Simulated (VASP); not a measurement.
# Ti3MnO8 (Cmmm) in VASP: single point with PBEsol

Aim: the single point of Ti3MnO8 with PBEsol.

All numbers are computed with VASP 6.6.1; they aren't measurements. Logs are shortened: lines on timing, memory, paths and dates and some standing lists are left out, and cuts for length are marked.

## 1. The cell of the first run

Symmetry: Cmmm, No. 65, orthorhombic system. Conventional cell: a = 6.494 Å, b = 6.494 Å, c = 5.915 Å, α = 90.00°, β = 90.00°, γ = 90.00°. Mn (site symmetry mmm) has 6 O at 1.92 to 1.95 Å within 2.5 Å. Within 2.6 Å of Ti (site symmetry mmm) lie 6 O at 1.95 to 1.99 Å. Ti (site symmetry mm2) has 6 O at 1.95 to 2.00 Å within 2.6 Å. O (site symmetry m2m) has 1 Mn at 1.95 Å and 2 Ti at 1.96 Å and 1 O at 2.59 Å within 2.6 Å. Within 2.6 Å of O (site symmetry m2m) lie 3 Ti at 1.95 to 1.99 Å and 1 O at 2.51 Å. O (site symmetry m) has 1 Mn at 1.92 Å and 2 Ti at 1.95 to 2.00 Å and 1 O at 2.50 Å within 2.5 Å.

## 2. Single point, PBEsol, collinear spin, ferromagnetic start

INCAR

```
PREC = Accurate ; ENCUT = 700
EDIFF = 1E-6 ; ISMEAR = 0
SIGMA = 0.05 ; LREAL = False
LASPH = True ; NELM = 200
ALGO = Normal ; ISIF = 2
LWAVE = False ; LCHARG = False
ISPIN = 2 ; MAGMOM = 2.4 0.02 0.02 0.02 0 0 0.03 0.03 0 0 0.03 0.03
LORBIT = 11 ; LMAXMIX = 4
GGA = PS ; NBANDS = 66
GGA_COMPAT = False
```

KPOINTS

```
Automatic mesh
0
Gamma
  4 4 3
```

POSCAR

```
Ti3MnO8
1.0
    4.5922000000      0.0000000000      0.0000000000
    0.0000000000      4.5922000000      0.0000000000
    0.0000000000      0.0000000000      5.9148000000
Mn Ti O
1 3 8
Direct
    0.0000000000      1.0000000000      0.0000000000
    0.0000000000      1.0000000000      0.5000000000
    0.5000000000      0.5000000000      0.2485049831
    0.5000000000      0.5000000000      0.7514950169
    0.3005135671      0.3005135671      0.0000000000
    0.3065321194      0.3065321194      0.5000000000
    0.1923079824      0.8076920176      0.2460539924
    0.1923079824      0.8076920176      0.7539460076
    0.6994864329      0.6994864329      0.0000000000
    0.6934678806      0.6934678806      0.5000000000
    0.8076920176      0.1923079824      0.2460539924
    0.8076920176      0.1923079824      0.7539460076
```

Potentials or basis: VASP PAW PBE potentials, release 64 (Mn_sv, Ti_sv, O).

Command:

```bash
cat potpaw_PBE.64/Mn_sv/POTCAR potpaw_PBE.64/Ti_sv/POTCAR potpaw_PBE.64/O/POTCAR > POTCAR
mpirun -np 1 vasp_std > vasp.out
```

OUTCAR:

```text
PREC = Accurate
   ENCUT = 700
   EDIFF = 1E-6
   ISMEAR = 0
   LREAL = False
   LASPH = True
   NELM = 200
   ISIF = 2
   ISPIN = 2
   LORBIT = 11
   GGA = PS

 ion  position               nearest neighbor table
   1  0.000  0.000  0.000-   7 1.92   8 1.92  11 1.92  12 1.92   5 1.95   9 1.95
   2  0.000  0.000  0.500-   7 1.95   8 1.95  11 1.95  12 1.95   6 1.99  10 1.99
   3  0.500  0.500  0.249-   6 1.95  10 1.95   9 1.96   5 1.96   7 2.00  11 2.00
   4  0.500  0.500  0.751-   6 1.95  10 1.95   9 1.96   5 1.96   8 2.00  12 2.00
   5  0.301  0.301  0.000-   1 1.95   3 1.96   4 1.96
   6  0.307  0.307  0.500-   3 1.95   4 1.95   2 1.99
   7  0.192  0.808  0.246-   1 1.92   2 1.95   3 2.00
   8  0.192  0.808  0.754-   1 1.92   2 1.95   4 2.00
   9  0.699  0.699  0.000-   1 1.95   3 1.96   4 1.96
  10  0.693  0.693  0.500-   3 1.95   4 1.95   2 1.99
  11  0.808  0.192  0.246-   1 1.92   2 1.95   3 2.00
  12  0.808  0.192  0.754-   1 1.92   2 1.95   4 2.00

  LATTYP: Found a simple tetragonal cell.
 ALAT       =     4.5922000000
 C/A-ratio  =     1.2880101041

  Lattice vectors:

 A1 = (   4.5922000000,   0.0000000000,   0.0000000000)
 A2 = (   0.0000000000,   4.5922000000,   0.0000000000)
 A3 = (   0.0000000000,   0.0000000000,   5.9148000000)

Analysis of symmetry for initial positions (statically):
=====================================================================
 Subroutine PRICEL returns:
 Original cell was already a primitive cell.

 Routine SETGRP: Setting up the symmetry group for a
 simple tetragonal supercell.

 Subroutine GETGRP returns: Found  8 space group operations
 (whereof  8 operations were pure point group operations)
 out of a pool of 16 trial point group operations.

The static configuration has the point symmetry D_2h.

Analysis of symmetry for dynamics (positions and initial velocities):
=====================================================================
 Subroutine PRICEL returns:
 Original cell was already a primitive cell.

 Routine SETGRP: Setting up the symmetry group for a
 simple tetragonal supercell.

 Subroutine GETGRP returns: Found  8 space group operations
 (whereof  8 operations were pure point group operations)
 out of a pool of 16 trial point group operations.

The dynamic configuration has the point symmetry D_2h.

Analysis of structural, dynamic, and magnetic symmetry:
[... 171 lines left out ...]
 cond. band min:       5.4909896224   @ k =   0.0000   0.0000   0.0000
 fundamental gap:      0.5985463084
 Fermi energy:         5.2069663108

 spin component 1

 k-point     1 :       0.0000    0.0000    0.0000
  band No.  band energies     occupation
      1     -76.3232      1.00000
      2     -51.9805      1.00000
      3     -51.9643      1.00000
      4     -51.9361      1.00000
      5     -45.1773      1.00000
      6     -45.0940      1.00000
[... 885 lines left out ...]
     60       8.0520      0.00000
     61       8.2104      0.00000
 Fermi energy:         5.2069663108

 spin component 2

 k-point     1 :       0.0000    0.0000    0.0000
  band No.  band energies     occupation
      1     -73.2878      1.00000
      2     -51.9521      1.00000
      3     -51.9367      1.00000
      4     -51.9073      1.00000
      5     -42.2300      1.00000
      6     -42.1548      1.00000
[... 885 lines left out ...]
     60       8.2601      0.00000
     61       8.7790      0.00000
 [bands above 61 left out]

------------------------ aborting loop because EDIFF is reached ----------------------------------------

  FORCE on cell =-STRESS in cart. coord.  units (eV):
  Direction    XX          YY          ZZ          XY          YZ          ZX
  --------------------------------------------------------------------------------------
  -------------------------------------------------------------------------------------
  Total       -5.3903743     -5.3903743     -7.5112229     -0.8504138      0.0000000      0.0000000
  in kB      -69.2385328    -69.2385328    -96.4805073    -10.9234347      0.0000000      0.0000000
  external PRESSURE =     -78.3191909 kB  Pullay stress =       0.0000000 kB

 VOLUME and BASIS-vectors are now :
 -----------------------------------------------------------------------------
  energy-cutoff  :      700.00
  volume of cell :      124.73
      direct lattice vectors                 reciprocal lattice vectors
     4.592200000  0.000000000  0.000000000     0.217760550  0.000000000  0.000000000
     0.000000000  4.592200000  0.000000000     0.000000000  0.217760550  0.000000000
     0.000000000  0.000000000  5.914800000     0.000000000  0.000000000  0.169067424

 POSITION                                       TOTAL-FORCE (eV/Angst)
 -----------------------------------------------------------------------------------
      0.00000      0.00000      0.00000        -0.000000     -0.000000      0.000000
      0.00000      0.00000      2.95740        -0.000000     -0.000000      0.000000
      2.29610      2.29610      1.46986        -0.000000     -0.000000     -0.023755
      2.29610      2.29610      4.44494        -0.000000     -0.000000      0.023755
      1.38002      1.38002      0.00000        -0.168135     -0.168135      0.000000
      1.40766      1.40766      2.95740        -0.022979     -0.022979      0.000000
      0.88312      3.70908      1.45536        -0.093082      0.093082     -0.265726
      0.88312      3.70908      4.45944        -0.093082      0.093082      0.265726
      3.21218      3.21218      0.00000         0.168135      0.168135      0.000000
      3.18454      3.18454      2.95740         0.022979      0.022979      0.000000
      3.70908      0.88312      1.45536         0.093082     -0.093082     -0.265726
      3.70908      0.88312      4.45944         0.093082     -0.093082      0.265726
 -----------------------------------------------------------------------------------
    total drift:                               -0.000000     -0.000000      0.000000

  FREE ENERGIE OF THE ION-ELECTRON SYSTEM (eV)
  ---------------------------------------------------
  free  energy   TOTEN  =      -109.3527367301 eV

  energy  without entropy=     -109.3527367301  energy(sigma->0) =     -109.35273673

 total charge

# of ion       s       p       d       tot
------------------------------------------
    1        2.188   6.094   4.394  12.676
    2        2.224   6.298   1.711  10.233
    3        2.221   6.295   1.721  10.237
    4        2.221   6.295   1.721  10.237
    5        1.560   3.451   0.000   5.011
    6        1.563   3.480   0.000   5.043
    7        1.560   3.456   0.000   5.016
    8        1.560   3.456   0.000   5.016
    9        1.560   3.451   0.000   5.011
   10        1.563   3.480   0.000   5.043
   11        1.560   3.456   0.000   5.016
   12        1.560   3.456   0.000   5.016
--------------------------------------------------
tot         21.342  52.669   9.546  83.557

 magnetization (x)

# of ion       s       p       d       tot
------------------------------------------
    1        0.011   0.011   2.573   2.595
    2        0.004   0.003   0.024   0.031
    3        0.001   0.002   0.028   0.031
    4        0.001   0.002   0.028   0.031
    5       -0.001  -0.002   0.000  -0.003
    6        0.000   0.004   0.000   0.004
    7        0.000   0.025   0.000   0.025
    8        0.000   0.025   0.000   0.025
    9       -0.001  -0.002   0.000  -0.003
   10        0.000   0.004   0.000   0.004
   11        0.000   0.025   0.000   0.025
   12        0.000   0.025   0.000   0.025
--------------------------------------------------
tot          0.016   0.123   2.654   2.792
```

OSZICAR:

```text
N       E                     dE             d eps       ncg     rms          rms(c)
DAV:   1     0.181649713711E+04    0.18165E+04   -0.57034E+04  3704   0.221E+03
DAV:   2     0.217757720583E+03   -0.15987E+04   -0.15121E+04  3722   0.674E+02
DAV:   3    -0.104901621251E+03   -0.32266E+03   -0.30257E+03  4738   0.286E+02
[... 10 lines left out ...]
DAV:  14    -0.109352057353E+03   -0.59517E-02   -0.14570E-02  6184   0.929E-01    0.517E-01
DAV:  15    -0.109352689710E+03   -0.63236E-03   -0.24977E-03  5694   0.482E-01    0.210E-01
DAV:  16    -0.109352748994E+03   -0.59285E-04   -0.84718E-04  5464   0.248E-01    0.105E-01
DAV:  17    -0.109352737032E+03    0.11963E-04   -0.17868E-04  5856   0.148E-01    0.422E-02
DAV:  18    -0.109352736176E+03    0.85556E-06   -0.30505E-05  6024   0.412E-02    0.235E-02
DAV:  19    -0.109352736730E+03   -0.55391E-06   -0.42045E-06  4640   0.158E-02
   1 F= -.10935274E+03 E0= -.10935274E+03  d E =-.285119E-17  mag=     2.9991
```

It took 5.9 min on 1 thread of Intel Xeon Platinum 8488C (Sapphire Rapids), shared host; peak memory 0.51 GiB.

What came out:

```yaml
Free_energy: -109.3527 eV
Pressure: -7.8 GPa
Largest_force: 0.297 eV/Å
Band_gap_on_the_k_mesh: 0.60 eV (least direct gap 0.70 eV)
Net_moment: 3.00 μB per cell
Site_moments: Mn +2.60; Ti +0.03; O -0.00, +0.00, +0.03 (each value once) μB
Valence_electrons_inside_the_program's_atomic_spheres: Mn 12.68; Ti 10.23, 10.24 (each value once); O 5.01, 5.04, 5.02 (each value once)
```

Forces on the atoms (eV/Å):
```
Mn   0.000  0.000  0.000
Ti   0.000  0.000  0.000
Ti   0.000  0.000 -0.024
Ti   0.000  0.000  0.024
O   -0.168 -0.168  0.000
O   -0.023 -0.023  0.000
O   -0.093  0.093 -0.266
O   -0.093  0.093  0.266
O    0.168  0.168  0.000
O    0.023  0.023  0.000
O    0.093 -0.093 -0.266
O    0.093 -0.093  0.266
```

Stress tensor (GPa, compression positive):
```
-6.92 -1.09  0.00
-1.09 -6.92  0.00
 0.00  0.00 -9.65
```

Caveat: the cell stands under tension; the PAW data sets were made with another functional, which shifts forces and pressure a little; a cell with one magnetic atom can't hold antiferromagnetic order, which such compounds often take.
